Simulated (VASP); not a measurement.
# AlInSb2 (P1) in VASP: single point with LDA

Aim: the single point of AlInSb2 with LDA.

Program: VASP 6.6.1. These are calculated values, not measurements. Logs are shortened: lines on timing, memory, paths and dates and some standing lists are left out, and cuts for length are marked.

**1. The cell of the first run**

The typed cell holds 4 atoms: a = 4.867 Å, b = 4.698 Å, c = 6.541 Å, α = 89.40°, β = 95.43°, γ = 90.69°.

**2. Single point, LDA (atoms moved at random and the cell strained at random)**

Input file INCAR:

```
SYSTEM = AlInSb2
ALGO = Normal
EDIFF = 1E-6
ENCUT = 500
GGA_COMPAT = .False.
ISIF = 2
ISMEAR = 0
LASPH = .True.
LCHARG = .False.
LREAL = .False.
LWAVE = .False.
NBANDS = 21
NELM = 120
PREC = Accurate
SIGMA = 0.03
```

Input file KPOINTS:

```
k-points
0
Gamma
  4 4 2
  0 0 0
```

Input file POSCAR:

```
AlInSb2
1.0
    4.8621257587     -0.0283991364     -0.2249732945
   -0.0283991364      4.6983479034      0.0238681103
   -0.3169691863      0.0336282380      6.5327679239
Al In Sb
1 1 2
Direct
    0.0124365444     -0.0008052978     -0.0065587314
    0.4980249080      0.4956540482      0.5037362527
   -0.0019238979      0.5074734143      0.2368631024
    0.4914624455     -0.0023221647      0.7659593763
```

Potentials or basis: VASP PAW LDA potentials, release 64 (Al, In_d, Sb).

Launch:

```bash
$ cat potpaw_LDA.64/Al/POTCAR potpaw_LDA.64/In_d/POTCAR potpaw_LDA.64/Sb/POTCAR > POTCAR
$ mpirun -np 1 vasp_std > vasp.out
```

OUTCAR:

```text
SYSTEM = AlInSb2
   EDIFF = 1E-6
   ENCUT = 500
   ISIF = 2
   ISMEAR = 0
   LASPH = .True.
   LREAL = .False.
   NELM = 120
   PREC = Accurate

 ion  position               nearest neighbor table
   1  0.012  0.999  0.993-   3 2.80   4 2.82   4 2.88   3 2.89
   2  0.498  0.496  0.504-   3 2.86   4 2.89   4 2.93   3 3.13
   3  0.998  0.507  0.237-   1 2.80   2 2.86   1 2.89   2 3.13
   4  0.491  0.998  0.766-   1 2.82   1 2.88   2 2.89   2 2.93

  LATTYP: Found a triclinic cell.
 ALAT       =     4.8674106451
 B/A-ratio  =     1.3437410537
 C/A-ratio  =     0.9652964788
 COS(alpha) =     0.0105081812
 COS(beta)  =     0.0121069051
 COS(gamma) =     0.0946050218

  Lattice vectors:

 A1 = (  -4.8621257587,   0.0283991364,   0.2249732945)
 A2 = (  -0.3169691863,   0.0336282380,   6.5327679239)
 A3 = (  -0.0283991364,   4.6983479034,   0.0238681103)

Analysis of symmetry for initial positions (statically):
=====================================================================
 Subroutine PRICEL returns:
 Original cell was already a primitive cell.

 Routine SETGRP: Setting up the symmetry group for a
 triclinic supercell.

 Subroutine GETGRP returns: Found  1 space group operations
 (whereof  1 operations were pure point group operations)
 out of a pool of  2 trial point group operations.

The static configuration has the point symmetry C_1 .

Analysis of symmetry for dynamics (positions and initial velocities):
=====================================================================
 Subroutine PRICEL returns:
 Original cell was already a primitive cell.

 Routine SETGRP: Setting up the symmetry group for a
 triclinic supercell.

 Subroutine GETGRP returns: Found  1 space group operations
 (whereof  1 operations were pure point group operations)
 out of a pool of  2 trial point group operations.

The dynamic configuration has the point symmetry C_1 .

 Subroutine INISYM returns: Found  1 space group operations
 (whereof  1 operations are pure point group operations),
 and found     1 'primitive' translations

----------------------------------------------------------------------------------------

                                     Primitive cell

  volume of cell :     148.8905

  direct lattice vectors                    reciprocal lattice vectors
     4.862125759 -0.028399136 -0.224973295     0.206140848  0.001195238  0.009995779
[... 83 lines left out ...]
   ENCUT  =  500.0 eV  36.75 Ry    6.06 a.u.   8.87  8.57 11.92*2*pi/ulx,y,z
   NELM   =    120;   NELMIN=  2; NELMDL= -5     # of ELM steps
   EDIFF  = 0.1E-05   stopping-criterion for ELM
   LREAL  =      F    real-space projection
   EDIFFG = 0.1E-04   stopping-criterion for IOM
   NSW    =      0    number of steps for IOM
   IBRION =     -1    ionic relax: 0-MD 1-quasi-New 2-CG
   NFREE  =      0    steps in history (QN), initial steepest desc. (CG)
   ISIF   =      2    stress and relaxation
   ISYM   =      2    0-nonsym 1-usesym 2-fastsym
   POTIM  = 0.5000    time-step for ionic-motion
   TEBEG  =    0.0;   TEEND  =   0.0 temperature during run
   PSTRESS=    0.0 pullay stress
   NELECT =      26.0000    total number of electrons
   NUPDOWN=      -1.0000    fix difference up-down
   EMIN   =  10.00;   EMAX   =-10.00  energy-range for DOS
   EFERMI =   0.00;   METHOD = LEGACY
   ISMEAR =     0;   SIGMA  =   0.03  broadening in eV -4-tet -1-fermi 0-gaus
   EFERMI_NEDOS =   21; number of points for ismear=-14 and -15
   IALGO  =     38    algorithm
   IMIX   =      4    mixing-type and parameters
     AMIX     =   0.40;   BMIX     =  1.00
     AMIX_MAG =   1.60;   BMIX_MAG =  1.00
  volume/ion in A,a.u.               =      37.22       251.19
  Fermi-wavevector in a.u.,A,eV,Ry     =   0.915047  1.729189 11.392319  0.837312
  Thomas-Fermi vector in A             =   2.039744
   LORBIT       =      0    0 simple, 1 ext, 2 COOP (PROOUT), +10 PAW based schemes
   GGA     = CA    functional components
   LHFCALC =     F    Hartree Fock is set to
   AEXX    =    0.0000 exact exchange contribution
   IVDW    =     0    specifies the selected vdW correction
   LEPSILON=     F    determine dielectric tensor
   LRPA    =     F    only Hartree local field effects (RPA)
 non-spin polarized calculation
 Gauss-broadening in eV      SIGMA  =   0.03
  energy-cutoff  :      500.00
  volume of cell :      148.89
 maximum number of plane-waves:      3800
   NGX = 17   NGY = 17   NGZ = 23

 number of electron      26.0000001 magnetization

 Free energy of the ion-electron system (eV)
  ---------------------------------------------------
  ext. energy  EPLUGINS =         0.00000000
  ---------------------------------------------------
  free energy    TOTEN  =       -16.68267552 eV

  energy without entropy =      -16.68260886  energy(sigma->0) =      -16.68264219

 E-fermi :   3.3119     XC(G=0):  -8.2945

 val. band max:        3.2619504448   @ k =   0.0000   0.0000   0.0000
 cond. band min:       3.3621339658   @ k =   0.5000  -0.0000   0.5000
 fundamental gap:      0.1001835210
 Fermi energy:         3.3119054183

 k-point     1 :       0.0000    0.0000    0.0000
  band No.  band energies     occupation
      1     -11.0128      2.00000
      2     -10.9726      2.00000
      3     -10.9668      2.00000
      4     -10.9356      2.00000
      5     -10.9259      2.00000
      6      -6.6516      2.00000
[... 469 lines left out ...]
     20       8.2997      0.00000
     21       8.4854      0.00000

------------------------ aborting loop because EDIFF is reached ----------------------------------------

  FORCE on cell =-STRESS in cart. coord.  units (eV):
  Direction    XX          YY          ZZ          XY          YZ          ZX
  --------------------------------------------------------------------------------------
  -------------------------------------------------------------------------------------
  Total       -6.1401841     -4.7137790     -4.9079831      0.1191731     -0.4111660      2.0739957
  in kB      -66.0731465    -50.7239209    -52.8137071      1.2823955     -4.4244658     22.3178037
  external PRESSURE =     -56.5369248 kB  Pullay stress =       0.0000000 kB

 VOLUME and BASIS-vectors are now :
 -----------------------------------------------------------------------------
  energy-cutoff  :      500.00
  volume of cell :      148.89
      direct lattice vectors                 reciprocal lattice vectors
     4.862125759 -0.028399136 -0.224973295     0.206140848  0.001195238  0.009995779
    -0.028399136  4.698347903  0.023868110     0.001195238  0.212853269 -0.001037696
    -0.316969186  0.033628238  6.532767924     0.007094643 -0.000736519  0.153422495

 POSITION                                       TOTAL-FORCE (eV/Angst)
 -----------------------------------------------------------------------------------
     -0.28280      4.72762      6.51097        -0.181388      0.144999      0.271741
      2.24771      2.33155      3.19058         0.163154      0.085551     -0.110427
      4.76328      2.36391      1.33494        -0.181935     -0.190375     -0.144803
      2.11843      4.69924      4.91708         0.200169     -0.040175     -0.016511
 -----------------------------------------------------------------------------------
    total drift:                                0.000348     -0.000017     -0.000837

  FREE ENERGIE OF THE ION-ELECTRON SYSTEM (eV)
  ---------------------------------------------------
  free  energy   TOTEN  =       -16.6826755156 eV

  energy  without entropy=      -16.6826088613  energy(sigma->0) =      -16.68264219
```

Run time: 32 s. Hardware: 1 thread of Intel Xeon 8481C, shared host; peak memory 0.23 GiB.

Results:

```yaml
Free_energy: -16.6827 eV
Pressure: -5.7 GPa
Largest_force: 0.357 eV/Å
Band_gap_on_the_k_mesh: 0.10 eV (least direct gap 0.12 eV)
```

Forces on the atoms (eV/Å):
```
Al  -0.181  0.145  0.272
In   0.163  0.086 -0.110
Sb  -0.182 -0.190 -0.145
Sb   0.200 -0.040 -0.017
```

Caveat: the k points lie up to 0.48 Å⁻¹ apart; the cell differs from its parent crystal (atoms moved at random and the cell strained at random); semilocal functionals underestimate gaps, and a narrow one can read as zero; spin-orbit coupling is left out, which moves the levels of the heavy elements. A k mesh can miss the band edges.
